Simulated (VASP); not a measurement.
Set up this calculation in VASP 6.6.1, as the native input.

| Property | Result |
| --- | --- |
| Task | single point |
| Functional | LDA |
| Potentials or basis | VASP PAW LDA potentials, release 64 (Ba_sv, Zr_sv, O) |
| Cutoff | 520 eV |
| k mesh | 6 × 6 × 6 |
| Occupations | gaussian, width 0.05 eV |
| Spin | no spin polarisation |
| Dipole correction | no |
| Further INCAR settings | ALGO = Normal; EDIFF = 1e-06; NBANDS = 28 |

The structure of BaZrO3 lies in POSCAR:

```
BaZrO3
1.0
    4.2615092777      0.0000000000      0.0000000000
    0.0000000000      4.2615092777      0.0000000000
    0.0000000000      0.0000000000      4.1474542849
Ba Zr O
1 1 3
Direct
    0.5000000000      0.5000000000      0.5000000000
    0.0000000000      0.0000000000      0.0000000000
    0.5000000000      0.0000000000      0.0000000000
    0.0000000000      0.5000000000      0.0000000000
    0.0000000000      0.0000000000      0.5000000000
```

The cell isn't the ideal one: normal strain along x +0.0275, normal strain along y +0.0275.

The input as run:

INCAR

```
SYSTEM = BaZrO3
PREC = Accurate
ENCUT = 520
EDIFF = 1E-6
ISMEAR = 0
SIGMA = 0.05
LREAL = .FALSE.
LASPH = .TRUE.
NELM = 60
ALGO = Normal
ISIF = 2
LWAVE = .FALSE.
LCHARG = .TRUE.
LELF = .TRUE.
LVHAR = .TRUE.
NBANDS = 28
```

KPOINTS

```
Automatic mesh
0
G
  6 6 6
  0 0 0
```

Potentials or basis: VASP PAW LDA potentials, release 64 (Ba_sv, Zr_sv, O).

Launch:

```sh
$ cat potpaw_LDA.64/Ba_sv/POTCAR potpaw_LDA.64/Zr_sv/POTCAR potpaw_LDA.64/O/POTCAR > POTCAR
$ mpirun -np 1 vasp_std > vasp.out
```

Results of the run:

```yaml
Pressure: -7.0 GPa
Band_gap_on_the_k_mesh: 2.93 eV, indirect (least direct gap 3.15 eV)
```

Caveat: spin-orbit coupling is left out, which moves the levels of the heavy elements.

It took 77 s on 1 thread of Intel(R) Xeon(R) Platinum 8375C CPU @ 2.90GHz (Ice Lake), with other jobs on the host, peak memory 0.21 GiB.
